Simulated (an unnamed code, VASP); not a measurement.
**AlAs: VASP beside the unnamed code**

Wanted: the spread between two codes on one cell, functional and k mesh. Of the first pair: The cell is taken from a series of runs on this material, whose earlier steps may have relaxed, scaled, displaced or heated it; both programs get it as it stands.

Main program and level: unnamed code; plane waves, with VASP 6.6.1 beside it; LDA.

## Step 1: The starting structure

It takes space group F-43m (No. 216, cubic). Conventional cell: a = 5.629 Å, b = 5.629 Å, c = 5.629 Å, α = 90.00°, β = 90.00°, γ = 90.00°. Al has 4 As at 2.44 Å nearest. Nearest to As lie 4 Al at 2.44 Å. Farther neighbours are not listed.

## Step 2: unnamed code: relaxation of cell and atoms, LDA

The unnamed code runs on its PAW soft_1 files.

The relaxed volume is the usual yardstick between codes: in a stiff, nearly cubic crystal its relative difference is about their pressure difference at one cell divided by the bulk modulus.

input.yaml reads:

```yaml
crystal:
  lattice:
    - [0.0, 2.8144367136, 2.8144367136]
    - [2.8144367136, 0.0, 2.8144367136]
    - [2.8144367136, 2.8144367136, 0.0]
  atoms:
    - { symbol: Al, position: [0.0, 0.0, 0.0] }
    - { symbol: As, position: [0.75, 0.75, 0.75] }
kpoints:
  mp_grid: { grid: [8, 8, 8] }
hamiltonian:
  xc: lda
  pseudopotentials: { kind: paw, paw: { folder: soft_1 }, xc_functional: pbe }
scf:
  occupations: { method: fixed }
output:
  forces: true
  stress: true
  eigenvalues: true
relax:
  adjacent_minimum: "off"
  f_tol: 0.001
  max_steps: 60
  cell: { stress_tol: 0.01 }
```

Run with:

```console
dft run input.yaml --threads 4 --pin off --max-ram 10240MiB --backend cpu --events-out ev --progress --plain --runs-dir out
```

Numbers of over 12 decimals in the logs are rounded to 6 here.

The log of the run:

```text
Engine: dft, x86_64-unknown-linux-gnu
Pseudopotentials: kind: paw
Pseudopotential: Al, paw, valence charge 3, recommended cutoff 420 eV (normal), soft_1/Al.paw
Pseudopotential: As, paw, valence charge 15, recommended cutoff 420 eV (normal), soft_1/As.paw
Functional definition: SPW92
  exchange = slater_x
  correlation = pw_c
Crystal: 2 atoms, lattice volume = 44.587 Å³
Basis set: ecut = 420 eV, 893 PW (Γ)
Bands: 13, of which v1, the nominal top of the filled ones, is band 9 counted from 1 (8 counted from 0)
Symmetry: 24 space group operations
Space group: F-43m (ITA 216), of the structure as read, at distance tolerance 3.5e-5 Å
k-points: 29 of 512 (time reversal used)
Non-local potential: Al, projectors of the file, l = 0: 2, l = 1: 2, l = 2: 1
Non-local potential: As, projectors of the file, l = 0: 2, l = 1: 2, l = 2: 3, l = 3: 1
PAW form: soft (Blöchl's): semilocal exchange-correlation on the pseudo side does not see the compensation charge
PAW frozen core: Al, regenerated for the run's functional, and the local potential with it (the file was generated under x = pbe(κ = 0.804, μ = 0.219515), c = pbe(β = 0.066725))
PAW frozen core: As, regenerated for the run's functional, and the local potential with it (the file was generated under x = pbe(κ = 0.804, μ = 0.219515), c = pbe(β = 0.066725))
PAW one-centre angular grid: Al, 110 points (default); XC on 64 Gauss nodes
PAW one-centre angular grid: As, 590 points (default); XC on 64 Gauss nodes
Initial density: superposition of atomic densities (chi_scale 0.1, normalization cell, long waves kept (reshape's long-wave potential 0.00 eV rms))
Initial wavefunctions: pseudopotential atomic-orbital guess
Functional: x = slater, c = lda
SCF iter   1: F=—  HF=-5287.759263 eV  |F-HF|=—  |Δ(HF+E_count)|=         —  Δρ=3.80e-2  dr2=7.70e-1  ethr=3.10e-3  ⟨swp⟩=4.6  Hψ=1935  notcnv=0  defer=47
preconditioner: auto → none  [insulator: Δε(μ)=1.888 eV  Ē_g=10.220 eV  n_scr=14 (ndim 8)  ℏωp=15.7 eV  f_vac=0.000  ε∞_Penn≈3.4]
SCF iter   2: F=—  HF=-5287.523173 eV  |F-HF|=—  |Δ(HF+E_count)|=   2.36e-1  Δρ=1.59e-2  dr2=8.37e-2  ethr=3.10e-3  ⟨swp⟩=2.0  Hψ=710  notcnv=0  defer=44
SCF iter   3: F=—  HF=-5287.497645 eV  |F-HF|=—  |Δ(HF+E_count)|=   2.55e-2  Δρ=4.23e-3  dr2=8.26e-3  ethr=4.65e-4  ⟨swp⟩=2.6  Hψ=696  notcnv=0  defer=46
SCF iter   4: F=—  HF=-5287.494137 eV  |F-HF|=—  |Δ(HF+E_count)|=   3.51e-3  Δρ=9.20e-4  dr2=2.12e-4  ethr=4.59e-5  ⟨swp⟩=2.0  Hψ=697  notcnv=0  defer=52
SCF iter   5: F=—  HF=-5287.494091 eV  |F-HF|=—  |Δ(HF+E_count)|=   4.63e-5  Δρ=1.66e-4  dr2=4.63e-6  ethr=1.18e-6  ⟨swp⟩=3.0  Hψ=571  notcnv=0  defer=52
SCF iter   6: F=—  HF=-5287.494093 eV  |F-HF|=—  |Δ(HF+E_count)|=   1.61e-6  Δρ=2.10e-5  dr2=6.95e-8  ethr=5.56e-10  ⟨swp⟩=5.2  Hψ=2256  notcnv=0
SCF iter   7: F=-5287.494093 eV  HF=-5287.494093 eV  |F-HF|=3.12e-10  |Δ(HF+E_count)|=   1.67e-8  Δρ=7.07e-7  dr2=1.29e-10  ethr=3.86e-10  ⟨swp⟩=4.9  Hψ=1643  notcnv=0
SCF 1 converged in 7 iterations: F = -5287.494093 eV  dr2 = 1.29e-10
  greatest PAW one-centre occupation: 0.999 electrons in one spin orbital (limit 2), on the As atom at site 1 (counted from 0), in its partial waves of l = 2
relax step   1: F+E_penalty+E_count = -5287.49409272 eV  Δ(F+E_penalty+E_count) = +0.000e0 eV  max|allowed force component| = 9.454e-17 eV/Å  Δτ_max = 0.0000 Å  P = +0.002 GPa  Ω = 44.587 Å³  (7 SCF iters, dr2 threshold 1.00e-7 eV, accepted)
Initial density: handed on by an earlier stage of this run
Initial wavefunctions: pseudopotential atomic-orbital guess (no wavefunctions were taken with the density)
iter 1 solved again at ethr=7.17e-8 eV; its pass at ethr=3.10e-3 eV (dr2=1.29e-5 eV) is discarded
SCF iter   1: F=—  HF=-5287.494093 eV  |F-HF|=—  |Δ(HF+E_count)|=         —  Δρ=1.11e-6  dr2=5.11e-10  ethr=7.17e-8  ⟨swp⟩=2.4  Hψ=2893  notcnv=0  defer=52
eigensolver tolerance schedule: the retry pair's looser diagonalisation over-reported the residual by 25256.81 of it (diagonalisation noise at 1.40 of the residual, at the tolerance the schedule requests for it); recorded, not acted on — ethr = c·dr2/N_el stays at c = 1.0e-1
preconditioner: auto → none  [insulator: Δε(μ)=1.324 eV  Ē_g=9.952 eV  n_scr=14 (ndim 8)  ℏωp=15.7 eV  f_vac=0.001  ε∞_Penn≈3.5]
SCF iter   2: F=—  HF=-5287.494093 eV  |F-HF|=—  |Δ(HF+E_count)|=   1.36e-7  Δρ=6.36e-7  dr2=2.33e-10  ethr=2.84e-12  ⟨swp⟩=3.2  Hψ=757  notcnv=0  defer=36
SCF iter   3: F=—  HF=-5287.494093 eV  |F-HF|=—  |Δ(HF+E_count)|=  7.46e-11  Δρ=3.03e-7  dr2=3.02e-11  ethr=1.29e-12  ⟨swp⟩=2.1  Hψ=459  notcnv=0  defer=36
SCF iter   4: F=—  HF=-5287.494093 eV  |F-HF|=—  |Δ(HF+E_count)|=  5.46e-12  Δρ=8.24e-8  dr2=3.48e-12  ethr=1.68e-13 (applied; sched 1.00e-12)  ⟨swp⟩=2.9  Hψ=635  notcnv=0  defer=36
SCF iter   5: F=-5287.494093 eV  HF=-5287.494093 eV  |F-HF|=9.09e-13  |Δ(HF+E_count)|=  3.64e-12  Δρ=2.86e-8  dr2=3.29e-13  ethr=1.00e-12  ⟨swp⟩=7.5  Hψ=2090  notcnv=0
SCF 2 converged in 5 iterations: F = -5287.494093 eV  dr2 = 3.29e-13
relax step   2: F+E_penalty+E_count = -5287.49409272 eV  Δ(F+E_penalty+E_count) = -1.774e-10 eV  max|allowed force component| = 9.454e-17 eV/Å  Δτ_max = 0.0000 Å  P = +0.002 GPa  Ω = 44.587 Å³  stress off target by 1.92e-3 GPa  SCF on the basis re-selected at this cell (its energy is not comparable with the rows above)  (5 SCF iters)
basis re-selected at this cell: Δ(F+E_penalty+E_count) = -1.774e-10 eV, ΔP = -0.000 GPa vs the last step (what re-selecting the basis moved, of the pressure what is left beyond the Pulay correction that the steps carried, after the strain that the cell walked since its last selection, with what the two solves' SCF thresholds leave and, on support functions, any second-order correction that the steps lacked; it is no  [...]
SCF converged after 5 iterations
Free energy (F): -5287.494093 eV
Harris-Foulkes:  -5287.494093 eV  (|F-HF|=9.09e-13)
Internal energy: -5287.494093 eV  (E = F + TS)
E sigma→0 (E₀):  -5287.494093 eV
Fermi energy:    6.045210 eV
--- Per-component energies (eV) ---
  E_band       = -274.265879
  E_kinetic    = 121.813554
  E_local      = -2373.729204  (includes V_loc(G=0)·N_el)
  E_nonlocal   = -378.880911
  E_hartree    = 1291.380307
  E_xc         = -107.992279
  E_vxc        = -103.983245  (∫ρ·V_xc dr)
  E_paw        = -2377.620194  (= ΣΔE_a)
  E_vpaw       = -122.246651  (= ΣTr[D̂ρ^β])
  E_aug_tail   = -0.000017  (compensation charges beyond the density's cutoff)
  E_ewald      = -1464.596294
  E_core_change = 2.130946  (= ΣΔE_core)
  E_smearing   = -0.000000  (= −TS)
  E_closure    = 0.000000  (closes the sum)
  Σ components = -5287.494093   (vs F -5287.494093, Δ=0.00e0)
--- Forces (eV/Å), atoms counted from 1 ---
  atom   1  Al    -0.00000000     0.00000000    -0.00000000
  atom   2  As     0.00000000     0.00000000    -0.00000000
  max |Σ_I F_I| component: 1.81e-16 eV/Å
--- Stress (GPa, compression-positive) ---
        0.001915      -0.000000      -0.000000
       -0.000000       0.001915       0.000000
       -0.000000       0.000000       0.001915
  P = ⅓ Tr σ = 0.0019 GPa (0.019 kbar)
--- Band table (eV; the first three rows and the last of 29) ---
  k-point 0: bands = [... 5 lower, -5.9580, 6.0452, 6.0452, 6.0452, 8.0291, 10.3420, 10.3420, 10.3420]
  k-point 1: bands = [... 5 lower, -5.8029, 4.5865, 5.8826, 5.8826, 8.7979, 10.6260, 10.6260, 10.7304]
  k-point 2: bands = [... 5 lower, -5.3724, 2.6026, 5.5623, 5.5623, 8.6131, 10.9623, 10.9623, 12.4703]
  k-point 28: bands = [... 5 lower, -3.9273, 0.9120, 2.7924, 3.1611, 10.3065, 11.7059, 11.7313, 12.0531]
--- Relaxed structure (1 steps of the walk, 1 accepted, 1 SCFs on fresh bases) ---
  F+E_penalty+E_count = -5287.49409272 eV   max|allowed force component| = 9.454e-17 eV/Å   (the final SCF, on the basis selected at the relaxed cell)
  cell:  # Å, volume = 44.5866 Å³
    - [0.0, 2.8144367136, 2.8144367136]
    - [2.8144367136, 0.0, 2.8144367136]
    - [2.8144367136, 2.8144367136, 0.0]
  atoms:
    - { symbol: Al, position: [0.0, 0.0, 0.0] }
    - { symbol: As, position: [0.750000, 0.750000, 0.750000] }
```

The job ended after 3 s (4 threads of Intel Xeon at 2.50GHz (Skylake/Cascade Lake), shared host; peak memory 0.35 GiB).

Reading the cycles: dr2 is the Hartree energy of the density residual (eV), the measure of convergence; HF is the Harris–Foulkes estimate of the energy, which meets the free energy F at convergence.

## Step 3: VASP: relaxation of cell and atoms, LDA

The same cell, functional (in two slightly different forms) and mesh now go to VASP, with its own data sets.

Lines of VASP's logs that name or quote its potential files are left out.

INCAR reads:

```
SYSTEM = AlAs
PREC = Accurate
ENCUT = 500
EDIFF = 1E-07
NELM = 120
ISMEAR = 0
SIGMA = 0.01
LREAL = .FALSE.
ALGO = Normal
GGA = CA
NBANDS = 10
LORBIT = 11
LWAVE = .FALSE.
LCHARG = .FALSE.
ISIF = 3
IBRION = 2
NSW = 80
EDIFFG = -0.005
LASPH = .TRUE.
GGA_COMPAT = .FALSE.
NELMIN = 4
EFERMI = MIDGAP
KPAR = 2
```

POSCAR reads:

```
AlAs
1.0
    0.0000000000      2.8144370000      2.8144370000
    2.8144370000      0.0000000000      2.8144370000
    2.8144370000      2.8144370000      0.0000000000
Al As
1 1
Direct
    0.0000000000      0.0000000000      0.0000000000
    0.7499999112      0.7499999112      0.7499999112
```

KPOINTS reads:

```
Automatic mesh
0
Gamma
8 8 8
0 0 0
```

Potentials, in the order of the species: Al and As (LDA family, release 64).

Run with:

```console
mpirun -np 2 vasp_std
```

The log of the run:

```text
[banner, memory and clock lines left out]
running    2 mpi-ranks, on    1 nodes
 distrk:  each k-point on    1 cores,    2 groups
 distr:  one band on    1 cores,    1 groups

 POSCAR found type information on POSCAR AlAs
 POSCAR found :  2 types and       2 ions
 LDA part: xc-table for (Slater(with rela. corr.)+CA(PZ))
 , standard interpolation
 POSCAR, INCAR and KPOINTS ok, starting setup
 FFT: planning ... GRIDC
 FFT: planning ... GRID_SOFT
 FFT: planning ... GRID
 WAVECAR not read
 entering main loop
       N       E                     dE             d eps       ncg     rms          rms(c)
DAV:   1     0.134567304566E+02    0.13457E+02   -0.29984E+03   580   0.586E+02
DAV:   2    -0.990741796752E+01   -0.23364E+02   -0.22727E+02   780   0.909E+01
DAV:   3    -0.108300198723E+02   -0.92260E+00   -0.92154E+00   720   0.188E+01
DAV:   4    -0.108359668770E+02   -0.59470E-02   -0.59466E-02   676   0.181E+00
DAV:   5    -0.108360439500E+02   -0.77073E-04   -0.77073E-04   718   0.199E-01    0.342E+00
DAV:   6    -0.105758788512E+02    0.26017E+00   -0.42628E-01   626   0.253E+00    0.193E+00
DAV:   7    -0.105175107289E+02    0.58368E-01   -0.19513E-01   708   0.181E+00    0.668E-01
DAV:   8    -0.105139580629E+02    0.35527E-02   -0.13701E-02   628   0.577E-01    0.915E-02
DAV:   9    -0.105139192402E+02    0.38823E-04   -0.74608E-04   642   0.149E-01    0.416E-02
DAV:  10    -0.105139308214E+02   -0.11581E-04   -0.35813E-05   662   0.328E-02    0.110E-02
DAV:  11    -0.105139320481E+02   -0.12268E-05   -0.24984E-06   700   0.938E-03    0.625E-03
DAV:  12    -0.105139317025E+02    0.34560E-06   -0.15518E-06   632   0.507E-03    0.132E-03
DAV:  13    -0.105139317051E+02   -0.25852E-08   -0.39786E-08   338   0.138E-03
   1 F= -.10513932E+02 E0= -.10513932E+02  d E =-.105139E+02
 curvature:   0.00 expect dE= 0.000E+00 dE for cont linesearch  0.000E+00
 trial: gam= 0.00000 g(F)=  0.523E-43 g(S)=  0.719E-03 ort = 0.000E+00 (trialstep = 0.100E+01)
 search vector abs. value=  0.719E-03
 bond charge predicted
       N       E                     dE             d eps       ncg     rms          rms(c)
DAV:   1    -0.105147646672E+02   -0.83296E-03   -0.15468E-02   626   0.579E-01    0.121E-01
DAV:   2    -0.105142386900E+02    0.52598E-03   -0.10425E-03   622   0.154E-01    0.586E-02
DAV:   3    -0.105141107159E+02    0.12797E-03   -0.45281E-04   636   0.908E-02    0.216E-02
DAV:   4    -0.105141025879E+02    0.81280E-05   -0.17832E-05   620   0.223E-02    0.130E-02
DAV:   5    -0.105141007217E+02    0.18662E-05   -0.25530E-06   662   0.782E-03    0.659E-03
DAV:   6    -0.105141007084E+02    0.13321E-07   -0.59823E-08   368   0.171E-03
   2 F= -.10514101E+02 E0= -.10514101E+02  d E =-.169003E-03
 trial-energy change:   -0.000169  1 .order   -0.000166   -0.000719    0.000387
 step:   0.6537(harm=  0.6503)  dis= 0.00000  next Energy=   -10.514168 (dE=-0.236E-03)
 bond charge predicted
       N       E                     dE             d eps       ncg     rms          rms(c)
DAV:   1    -0.105142465904E+02   -0.14587E-03   -0.18454E-03   626   0.201E-01    0.421E-02
DAV:   2    -0.105141835386E+02    0.63052E-04   -0.12394E-04   626   0.532E-02    0.203E-02
DAV:   3    -0.105141681475E+02    0.15391E-04   -0.54387E-05   630   0.315E-02    0.765E-03
DAV:   4    -0.105141671816E+02    0.96589E-06   -0.21249E-06   622   0.771E-03    0.457E-03
DAV:   5    -0.105141669546E+02    0.22697E-06   -0.30714E-07   644   0.271E-03    0.229E-03
DAV:   6    -0.105141669528E+02    0.17812E-08   -0.71710E-09   310   0.594E-04
   3 F= -.10514167E+02 E0= -.10514167E+02  d E =-.235248E-03
 curvature:  -0.33 expect dE=-0.184E-11 dE for cont linesearch -0.184E-11
 trial: gam=-0.00009 g(F)=  0.220E-41 g(S)=  0.566E-11 ort = 0.638E-07 (trialstep = 0.931E+00)
 search vector abs. value=  0.100E-09
 reached required accuracy - stopping structural energy minimisation
```

Parts of OUTCAR (step 3):

```text
ion  position               nearest neighbor table
   1  0.000  0.000  0.000-   2 2.44   2 2.44   2 2.44   2 2.44
   2  0.750  0.750  0.750-   1 2.44   1 2.44   1 2.44   1 2.44

  LATTYP: Found a face centered cubic cell.
 ALAT       =     5.6288740000

 Subroutine GETGRP returns: Found 24 space group operations
 (whereof 24 operations were pure point group operations)

The static configuration has the point symmetry T_d .

 Found     29 irreducible k-points:

   k-points           NKPTS =     29   k-points in BZ     NKDIM =     29   number of bands    NBANDS=     10

   dimension x,y,z NGX =    30 NGY =   30 NGZ =   30
   dimension x,y,z NGXF=    60 NGYF=   60 NGZF=   60

   ENCUT  =  500.0 eV  36.75 Ry    6.06 a.u.   7.26  7.26  7.26*2*pi/ulx,y,z

   NELECT =       8.0000    total number of electrons

 k-points in reciprocal lattice and weights: Automatic mesh
   0.00000000  0.00000000  0.00000000       0.002
   0.12500000  0.00000000  0.00000000       0.016
   0.25000000  0.00000000  0.00000000       0.016
   0.37500000  0.00000000  0.00000000       0.016
   0.50000000  0.00000000  0.00000000       0.008
   0.12500000  0.12500000  0.00000000       0.012
   0.25000000  0.12500000  0.00000000       0.047
   0.37500000  0.12500000  0.00000000       0.047
   0.50000000  0.12500000  0.00000000       0.047
[...]
-0.37500000  0.50000000  0.12500000       0.023
  -0.25000000  0.50000000  0.25000000       0.012

 average (electrostatic) potential at core
       1 -74.2556       2 -52.8937

 E-fermi :   4.5471

 k-point     1 :       0.0000    0.0000    0.0000
  band No.  band energies     occupation
      1      -8.0749      2.00000
      2       3.8882      2.00000
      3       3.8882      2.00000
      4       3.8882      2.00000
      5       5.8685      0.00000
      6       8.1548      0.00000
      7       8.1548      0.00000
      8       8.1548      0.00000
      9      12.5836      0.00000
    ...

 k-point     2 :       0.1250    0.0000    0.0000
  band No.  band energies     occupation
      1      -7.9199      2.00000
      2       2.4317      2.00000
      3       3.7248      2.00000
      4       3.7248      2.00000
      5       6.6294      0.00000
      6       8.4390      0.00000
      7       8.4390      0.00000
      8       8.5488      0.00000
      9      12.3071      0.00000
    ...

 k-point     3 :       0.2500    0.0000    0.0000
  band No.  band energies     occupation
      1      -7.4894      2.00000
      2       0.4501      2.00000
      3       3.4035      2.00000
      4       3.4035      2.00000
      5       6.4398      0.00000
      6       8.7777      0.00000
      7       8.7777      0.00000
      8      10.2904      0.00000
      9      12.1919      0.00000
    ...

  Total        0.0000088      0.0000088      0.0000088     -0.0000000      0.0000000      0.0000000
  in kB        0.0003163      0.0003163      0.0003163     -0.0000000      0.0000000      0.0000000
  external PRESSURE =       0.0003163 kB  Pullay stress =       0.0000000 kB

  energy-cutoff  :      500.00
  volume of cell :       44.80
      direct lattice vectors                 reciprocal lattice vectors
     0.000000000  2.818861388  2.818861388    -0.177376583  0.177376583  0.177376583
     2.818861388  0.000000000  2.818861388     0.177376583 -0.177376583  0.177376583
     2.818861388  2.818861388  0.000000000     0.177376583  0.177376583 -0.177376583

 POSITION                                       TOTAL-FORCE (eV/Angst)
 -----------------------------------------------------------------------------------
      0.00000      0.00000      0.00000         0.000000      0.000000      0.000000
      4.22829      4.22829      4.22829        -0.000000     -0.000000     -0.000000
 -----------------------------------------------------------------------------------
    total drift:                                0.000117      0.000117      0.000117

  FREE ENERGIE OF THE ION-ELECTRON SYSTEM (eV)
  ---------------------------------------------------
  free  energy   TOTEN  =       -10.5141669528 eV

  energy  without entropy=      -10.5141669528  energy(sigma->0) =      -10.51416695

 reached required accuracy - stopping structural energy minimisation

 total charge
# of ion       s       p       d       tot
------------------------------------------
    1        0.412   0.379   0.000   0.791
    2        1.202   1.699   0.025   2.925
--------------------------------------------------
tot          1.613   2.078   0.025   3.716

[... 3 further parts left out ...]
```

The run keeps the 24 symmetry operations of its start, so it cannot find a distortion of lower symmetry.

## Step 4: Comparison

Known differences besides the potentials themselves: the two LDA forms differ slightly; fixed occupations in the unnamed code, narrow Gaussian smearing in VASP; the data sets hold 18 valence electrons in the unnamed code (on its PAW soft_1 files) and 8 in VASP; the cutoff is 420 eV in the unnamed code and 500 eV in VASP; VASP's log shows a relativistic correction to its local exchange, the unnamed code's none; the unnamed code adds a Pulay correction to the stress that steers its cell, VASP none. Total energies have different zeros and are not compared.

The two programs side by side:

```csv
quantity,unnamed code,VASP,difference
volume (Å³),44.59,44.80,-0.47 %
"edge a after relaxation, in the typed setting (Å)",3.980,3.986,-0.16 %
```

## Step 5: unnamed code: relaxation, LDA

This run makes the geometry at which the two programs are then compared.

The structure compared here is the end of the unnamed-code relaxation.

input.yaml, the sections that differ from step 2:

```yaml
crystal:
  lattice:
    - [0.0, 2.7300036123, 2.8701052965]
    - [2.7300036123, 0.0, 2.8701052965]
    - [2.7300036123, 2.7300036123, 0.0]
  atoms:
    - { symbol: Al, position: [0.0, 0.0, 0.0] }
    - { symbol: As, position: [0.75, 0.75, 0.75] }
  conventional_axes: [[-1, 1, 1], [1, -1, 1], [1, 1, -1]]
kpoints:
  mp_grid: { grid: [12, 12, 12] }
scf:
  occupations: { method: gaussian, width: 0.02 }
relax:
  adjacent_minimum: "off"
  f_tol: 0.001
  max_steps: 60
  cell: { stress_tol: 0.01, fix: [a, b, gamma] }
# hamiltonian, output: as in step 2
```

Run with:

```console
dft run input.yaml --threads 4 --pin off --max-ram 10240MiB --backend cpu --events-out ev --progress --plain --runs-dir out
```

The log of the run:

```text
[...]
Crystal: 2 atoms, lattice volume = 42.781 Å³
Basis set: ecut = 420 eV, 853 PW (Γ)
Bands: 13, of which v1, the nominal top of the filled ones, is band 9 counted from 1 (8 counted from 0)
Symmetry: 8 space group operations
[...]
k-points: 163 of 1728 (time reversal used)
[...]
k-point 162: bands = [... 5 lower, -3.8158, 0.5316, 4.4139, 4.4139, 7.8863, 8.9958, 17.0329, 17.0329]
--- Relaxed structure (3 steps of the walk, 3 accepted, 1 SCFs on fresh bases) ---
[...]
cell:  # Å, volume = 43.1831 Å³
    - [0, 2.7300036123, 2.897061]
    - [2.7300036123, 0, 2.897061]
    - [2.7300036123, 2.7300036123, 0]
  atoms:
    - { symbol: Al, position: [0, 0, 0] }
    - { symbol: As, position: [0.750000, 0.750000, 0.750000] }
[key lines of the parts left out:]
SCF converged after 5 iterations
Free energy (F): -5287.465931 eV
Fermi energy:    7.043508 eV
P = ⅓ Tr σ = 2.4782 GPa (24.782 kbar)
```

It took 25 s on 4 threads of Intel Xeon at 2.50GHz (Skylake/Cascade Lake), shared host; peak memory 0.46 GiB.

(Continued in part 2 of 2.)

[Lines on the potential files, build, host, timing and source positions are cut from VASP's logs without a mark.]

[Logs are printed without paths, hosts, clocks, repeated set-up lines and the standing remarks that a program may print on its own settings, such as how far it seeks lower states.]

[Hosts, paths, dates, database ids (printed as entryN), source tags and the programs' standing remarks are cut or masked in the printed files.]

[VASP runs that did not converge can be left out without a line of their own.]
